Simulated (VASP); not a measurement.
Wanted: the native input for a VASP 6.6.1 run.

```
Task                   : single point
Functional             : PBEsol
Potentials or basis    : VASP PAW PBE potentials, release 64 (Yb, B)
Cutoff                 : 520 eV
k mesh                 : 15 × 15 × 12
Occupations            : gaussian, width 0.1 eV
Spin                   : no spin polarisation
Dipole correction      : no
Further INCAR settings : ALGO = Normal; EDIFF = 1e-07; NBANDS = 22
```

The structure of YbB2 (pbesol) lies in POSCAR:

```
YbB2
1.0
    3.1393316415      0.0000000000      0.0000000000
   -1.5696658208      2.7187409525      0.0000000000
    0.0000000000      0.0000000000      3.7018522374
Yb B
1 2
Direct
    0.0000000000      0.0000000000      0.0000000000
    0.3333333333      0.6666666667      0.5000000000
    0.6666666667      0.3333333333      0.5000000000
```

This cell differs from its parent crystal: volume scaled by 0.94, then relaxed in part.

One way to write it, as run:

INCAR

```
SYSTEM = YbB2
  ALGO = Normal
  EDIFF = 1E-7
  ENCUT = 520
  GGA = PS
  ISIF = 2
  ISMEAR = 0
  LASPH = .True.
  LCHARG = .False.
  LREAL = .False.
  LWAVE = .False.
  NBANDS = 22
  NELM = 100
  PREC = Accurate
  SIGMA = 0.1
```

KPOINTS

```
k-points
0
Gamma
  15 15 12
  0 0 0
```

Potentials or basis: VASP PAW PBE potentials, release 64 (Yb, B).

Command:

```sh
$ cat potpaw_PBE.64/Yb/POTCAR potpaw_PBE.64/B/POTCAR > POTCAR
$ mpirun -np 1 vasp_std > vasp.out
```

It gave:

```
Pressure               : 1.2 GPa
Band gap on the k mesh : zero (band 15 reaches 5.53 eV, above the bottom of band 16 at 4.05 eV)
```

Caveat: the PAW data sets were made with another functional, which shifts forces and pressure a little; spin-orbit coupling is left out, which moves the levels of the heavy elements; without U or exact exchange the f levels are misplaced, which can shift volumes.

It took 3.2 min on 1 thread of Intel(R) Xeon(R) Platinum 8488C (Sapphire Rapids), on a shared host, peak memory 0.27 GiB.
